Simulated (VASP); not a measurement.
# BeCo (Pm-3m) in VASP: single point with PBEsol

Aim: the single point of BeCo with PBEsol.

Everything below comes from runs of VASP 6.6.1. Logs are shortened: lines on timing, memory, paths and dates and some standing lists are left out, and cuts for length are marked.

## Step 1: The cell of the first run

The structure is cubic, space group Pm-3m (No. 221). The conventional cell has a = 2.566 Å, b = 2.566 Å, c = 2.566 Å, α = 90.00°, β = 90.00°, γ = 90.00°. Within 2.9 Å of Be (site symmetry m-3m) lie 8 Co at 2.22 Å and 6 Be at 2.57 Å. Co (site symmetry m-3m) has 8 Be at 2.22 Å and 6 Co at 2.57 Å within 2.9 Å.

## Step 2: Single point, PBEsol, collinear spin, ferromagnetic start

File INCAR:

```
PREC = Accurate ; ENCUT = 600
EDIFF = 1E-6 ; ISMEAR = 0
SIGMA = 0.05 ; LREAL = F
LASPH = T ; NELM = 200
ALGO = Normal ; ISIF = 2
LWAVE = F ; LCHARG = T
ISPIN = 2 ; MAGMOM = 0 2.5
LORBIT = 11 ; LMAXMIX = 4
GGA = PS ; LELF = T
LVHAR = T ; NBANDS = 16
GGA_COMPAT = F
```

File KPOINTS:

```
Automatic mesh
0
Gamma
  9 9 9
```

File POSCAR:

```
BeCo
1.0
    2.5660211077      0.0000000000      0.0000000000
    0.0000000000      2.5660211077      0.0000000000
    0.0000000000      0.0000000000      2.5660211077
Be Co
1 1
Direct
    0.0000000000      0.0000000000      0.0000000000
    0.5000000000      0.5000000000      0.5000000000
```

Potentials or basis: VASP PAW PBE potentials, release 64 (Be, Co).

The run is started by

```
> cat potpaw_PBE.64/Be/POTCAR potpaw_PBE.64/Co/POTCAR > POTCAR
> mpirun -np 1 vasp_std > vasp.out
```

OUTCAR:

```text
PREC = Accurate
   ENCUT = 600
   EDIFF = 1E-6
   ISMEAR = 0
   LREAL = F
   LASPH = T
   NELM = 200
   ISIF = 2
   ISPIN = 2
   LORBIT = 11
   GGA = PS

 ion  position               nearest neighbor table
   1  0.000  0.000  0.000-   2 2.22   2 2.22   2 2.22   2 2.22   2 2.22   2 2.22   2 2.22   2 2.22

   2  0.500  0.500  0.500-   1 2.22   1 2.22   1 2.22   1 2.22   1 2.22   1 2.22   1 2.22   1 2.22

  LATTYP: Found a simple cubic cell.
 ALAT       =     2.5660211077

  Lattice vectors:

 A1 = (   2.5660211077,   0.0000000000,   0.0000000000)
 A2 = (   0.0000000000,   2.5660211077,   0.0000000000)
 A3 = (   0.0000000000,   0.0000000000,   2.5660211077)

Analysis of symmetry for initial positions (statically):
=====================================================================
 Subroutine PRICEL returns:
 Original cell was already a primitive cell.

 Routine SETGRP: Setting up the symmetry group for a
 simple cubic supercell.

 Subroutine GETGRP returns: Found 48 space group operations
 (whereof 48 operations were pure point group operations)
 out of a pool of 48 trial point group operations.

The static configuration has the point symmetry O_h .

Analysis of symmetry for dynamics (positions and initial velocities):
=====================================================================
 Subroutine PRICEL returns:
 Original cell was already a primitive cell.

 Routine SETGRP: Setting up the symmetry group for a
 simple cubic supercell.

 Subroutine GETGRP returns: Found 48 space group operations
 (whereof 48 operations were pure point group operations)
 out of a pool of 48 trial point group operations.

The dynamic configuration has the point symmetry O_h .

Analysis of structural, dynamic, and magnetic symmetry:
=====================================================================
 Subroutine PRICEL returns:
 Original cell was already a primitive cell.

 Routine SETGRP: Setting up the symmetry group for a
 simple cubic supercell.

 Subroutine GETGRP returns: Found 48 space group operations
 (whereof 48 operations were pure point group operations)
 out of a pool of 48 trial point group operations.

The overall configuration has the point symmetry O_h .

 Subroutine INISYM returns: Found 48 space group operations
 (whereof 48 operations are pure point group operations),
 and found     1 'primitive' translations

----------------------------------------------------------------------------------------

                                     Primitive cell

  volume of cell :      16.8959

  direct lattice vectors                    reciprocal lattice vectors
     2.566021108  0.000000000  0.000000000     0.389708408  0.000000000  0.000000000
     0.000000000  2.566021108  0.000000000     0.000000000  0.389708408  0.000000000
     0.000000000  0.000000000  2.566021108     0.000000000  0.000000000  0.389708408

  length of vectors
     2.566021108  2.566021108  2.566021108     0.389708408  0.389708408  0.389708408

  position of ions in fractional coordinates (direct lattice)
     0.000000000  0.000000000  0.000000000
     0.500000000  0.500000000  0.500000000

  ion indices of the primitive-cell ions
   primitive index   ion index
                 1           1
                 2           2

----------------------------------------------------------------------------------------

 KPOINTS: Automatic mesh

Automatic generation of k-mesh.
 Grid dimensions read from file:
 generate k-points for:    9    9    9

 Generating k-lattice:

  Cartesian coordinates                     Fractional coordinates (reciprocal lattice)
     0.043300934  0.000000000  0.000000000     0.111111111  0.000000000  0.000000000
     0.000000000  0.043300934  0.000000000     0.000000000  0.111111111  0.000000000
     0.000000000  0.000000000  0.043300934     0.000000000  0.000000000  0.111111111

  Length of vectors
     0.043300934  0.043300934  0.043300934

  Shift w.r.t. Gamma in fractional coordinates (k-lattice)
     0.000000000  0.000000000  0.000000000

 Subroutine IBZKPT returns following result:
 ===========================================

 Found     35 irreducible k-points:

 Following reciprocal coordinates:
            Coordinates               Weight
  0.000000  0.000000  0.000000      1.000000
  0.111111  0.000000  0.000000      6.000000
  0.222222  0.000000  0.000000      6.000000
  0.333333  0.000000  0.000000      6.000000
  0.444444  0.000000  0.000000      6.000000
  0.111111  0.111111  0.000000     12.000000
[... 16 lines left out ...]
  0.333333  0.333333  0.111111     24.000000
  0.444444  0.333333  0.111111     48.000000
 [... further k-points ...]
   k-points           NKPTS =     35   k-points in BZ     NKDIM =     35   number of bands    NBANDS=     16
   number of dos      NEDOS =    301   number of ions     NIONS =      2
   total plane-waves  NPLWV =   8000
   dimension x,y,z NGX =    20 NGY =   20 NGZ =   20
   dimension x,y,z NGXF=    40 NGYF=   40 NGZF=   40
   ions per type =               1   1
   NGX,Y,Z   is equivalent  to a cutoff of  12.96, 12.96, 12.96 a.u.
   NGXF,Y,Z  is equivalent  to a cutoff of  25.91, 25.91, 25.91 a.u.
 SYSTEM =  unknown system
   PREC   = accura    normal or accurate (medium, high low for compatibility)
   ISTART =      0    job   : 0-new  1-cont  2-samecut
   ICHARG =      2    charge: 1-file 2-atom 10-const
   ISPIN  =      2    spin polarized calculation?
   LNONCOLLINEAR =      F non collinear calculations
   LSORBIT =      F    spin-orbit coupling
   LASPH  =      T    aspherical Exc in radial PAW
   ENCUT  =  600.0 eV  44.10 Ry    6.64 a.u.   5.12  5.12  5.12*2*pi/ulx,y,z
   NELM   =    200;   NELMIN=  2; NELMDL= -5     # of ELM steps
   EDIFF  = 0.1E-05   stopping-criterion for ELM
   LREAL  =      F    real-space projection
   EDIFFG = 0.1E-04   stopping-criterion for IOM
   NSW    =      0    number of steps for IOM
   IBRION =     -1    ionic relax: 0-MD 1-quasi-New 2-CG
   NFREE  =      0    steps in history (QN), initial steepest desc. (CG)
   ISIF   =      2    stress and relaxation
   ISYM   =      2    0-nonsym 1-usesym 2-fastsym
   POTIM  = 0.5000    time-step for ionic-motion
   TEBEG  =    0.0;   TEEND  =   0.0 temperature during run
   PSTRESS=    0.0 pullay stress
   NELECT =      11.0000    total number of electrons
   NUPDOWN=      -1.0000    fix difference up-down
   EMIN   =  10.00;   EMAX   =-10.00  energy-range for DOS
   EFERMI =   0.00;   METHOD = LEGACY
   ISMEAR =     0;   SIGMA  =   0.05  broadening in eV -4-tet -1-fermi 0-gaus
   EFERMI_NEDOS =   21; number of points for ismear=-14 and -15
   IALGO  =     38    algorithm
   IMIX   =      4    mixing-type and parameters
     AMIX     =   0.40;   BMIX     =  1.00
     AMIX_MAG =   1.60;   BMIX_MAG =  1.00
  volume/ion in A,a.u.               =       8.45        57.01
  Fermi-wavevector in a.u.,A,eV,Ry     =   1.418879  2.681293 27.391506  2.013219
  Thomas-Fermi vector in A             =   2.539959
   LORBIT       =     11    0 simple, 1 ext, 2 COOP (PROOUT), +10 PAW based schemes
   GGA     = PS    functional components
   LHFCALC =     F    Hartree Fock is set to
   AEXX    =    0.0000 exact exchange contribution
   IVDW    =     0    specifies the selected vdW correction
   LEPSILON=     F    determine dielectric tensor
   LRPA    =     F    only Hartree local field effects (RPA)
 spin polarized calculation
 Gauss-broadening in eV      SIGMA  =   0.05
  energy-cutoff  :      600.00
  volume of cell :       16.90
 maximum number of plane-waves:       587
   NGX = 11   NGY = 11   NGZ = 11

 number of electron      11.0000011 magnetization       0.3714967

 Free energy of the ion-electron system (eV)
  ---------------------------------------------------
  ext. energy  EPLUGINS =         0.00000000
  ---------------------------------------------------
  free energy    TOTEN  =       -12.38625177 eV

  energy without entropy =      -12.38395461  energy(sigma->0) =      -12.38510319

 E-fermi :   9.1956     XC(G=0): -12.8333

 val. band max:        9.1783016654   @ k =   0.1111   0.1111   0.0000
 cond. band min:       9.2186982695   @ k =   0.3333   0.1111   0.1111
 fundamental gap:      0.0403966041
 Fermi energy:         9.1956208172

 spin component 1

 k-point     1 :       0.0000    0.0000    0.0000
  band No.  band energies     occupation
      1      -0.5582      1.00000
      2       6.2659      1.00000
      3       6.2659      1.00000
      4       8.9644      1.00000
      5       8.9644      1.00000
      6       8.9644      1.00000
[... 8 lines left out ...]
     15      39.4864      0.00000
     16      40.9789      0.00000
[... 419 lines left out ...]
 k-point    24 :       0.4444    0.3333    0.1111
  band No.  band energies     occupation
      1       4.6032      1.00000
      2       5.6668      1.00000
      3       6.9481      1.00000
      4       7.5044      1.00000
      5       8.4823      1.00000
      6       8.9362      1.00000
[... 8 lines left out ...]
     15      37.9605      0.00000
     16      39.2493      0.00000

 [... further k-points ...]

 spin component 2

 k-point     1 :       0.0000    0.0000    0.0000
  band No.  band energies     occupation
      1      -0.5342      1.00000
      2       6.5046      1.00000
      3       6.5046      1.00000
      4       9.4160      0.00000
      5       9.4160      0.00000
      6       9.4160      0.00000
[... 8 lines left out ...]
     15      39.5613      0.00000
     16      41.0024      0.00000
[... 419 lines left out ...]
 k-point    24 :       0.4444    0.3333    0.1111
  band No.  band energies     occupation
      1       4.7299      1.00000
      2       5.8215      1.00000
      3       7.1835      1.00000
      4       7.7750      1.00000
      5       8.8625      1.00000
      6       9.2288      0.17420
[... 8 lines left out ...]
     15      38.0112      0.00000
     16      39.3536      0.00000

 [... further k-points ...]

------------------------ aborting loop because EDIFF is reached ----------------------------------------

  FORCE on cell =-STRESS in cart. coord.  units (eV):
  Direction    XX          YY          ZZ          XY          YZ          ZX
  --------------------------------------------------------------------------------------
  -------------------------------------------------------------------------------------
  Total       -0.0000885     -0.0000885     -0.0000885      0.0000000     -0.0000000      0.0000000
  in kB       -0.0083901     -0.0083901     -0.0083901      0.0000000     -0.0000000      0.0000000
  external PRESSURE =      -0.0083901 kB  Pullay stress =       0.0000000 kB

 VOLUME and BASIS-vectors are now :
 -----------------------------------------------------------------------------
  energy-cutoff  :      600.00
  volume of cell :       16.90
      direct lattice vectors                 reciprocal lattice vectors
     2.566021108  0.000000000  0.000000000     0.389708408  0.000000000  0.000000000
     0.000000000  2.566021108  0.000000000     0.000000000  0.389708408  0.000000000
     0.000000000  0.000000000  2.566021108     0.000000000  0.000000000  0.389708408

 POSITION                                       TOTAL-FORCE (eV/Angst)
 -----------------------------------------------------------------------------------
      0.00000      0.00000      0.00000         0.000000      0.000000      0.000000
      1.28301      1.28301      1.28301         0.000000      0.000000      0.000000
 -----------------------------------------------------------------------------------
    total drift:                               -0.000000      0.000000     -0.000000

  FREE ENERGIE OF THE ION-ELECTRON SYSTEM (eV)
  ---------------------------------------------------
  free  energy   TOTEN  =       -12.3862517706 eV

  energy  without entropy=      -12.3839546065  energy(sigma->0) =      -12.38510319

 total charge

# of ion       s       p       d       tot
------------------------------------------
    1        0.468   0.760   0.000   1.228
    2        0.496   0.601   7.451   8.548
--------------------------------------------------
tot          0.963   1.361   7.451   9.775

 magnetization (x)

# of ion       s       p       d       tot
------------------------------------------
    1       -0.005  -0.011   0.000  -0.016
    2        0.000   0.006   0.377   0.384
--------------------------------------------------
tot         -0.004  -0.005   0.377   0.368
```

It took 30 s on 1 thread of Intel Xeon 8481C, shared host; peak memory 0.14 GiB.

What came out:

```yaml
Free_energy: -12.3863 eV
Pressure: 0.0 GPa
Net_moment: 0.37 μB per cell
Site_moments: Be -0.02; Co +0.38 μB
Valence_electrons_inside_the_program's_atomic_spheres: Be 1.23; Co 8.55
```

Levels at points of the mesh, in eV from the Fermi level:
Spin up:
```
           k point  band 2  band 3  band 4  band 5  band 6  band 7  band 8  band 9  band 10  band 11
(0.00, 0.00, 0.00)   -2.93   -2.93   -0.23   -0.23   -0.23    7.89    7.89    7.89    15.60    15.60
```
Spin down:
```tsv
k point	band 1	band 2	band 3	band 4	band 5	band 6	band 7	band 8	band 9	band 10
(0.00, 0.00, 0.00)	-9.73	-2.69	-2.69	0.22	0.22	0.22	7.90	7.90	7.90	15.66
```

Caveat: the PAW data sets were made with another functional, which shifts forces and pressure a little.
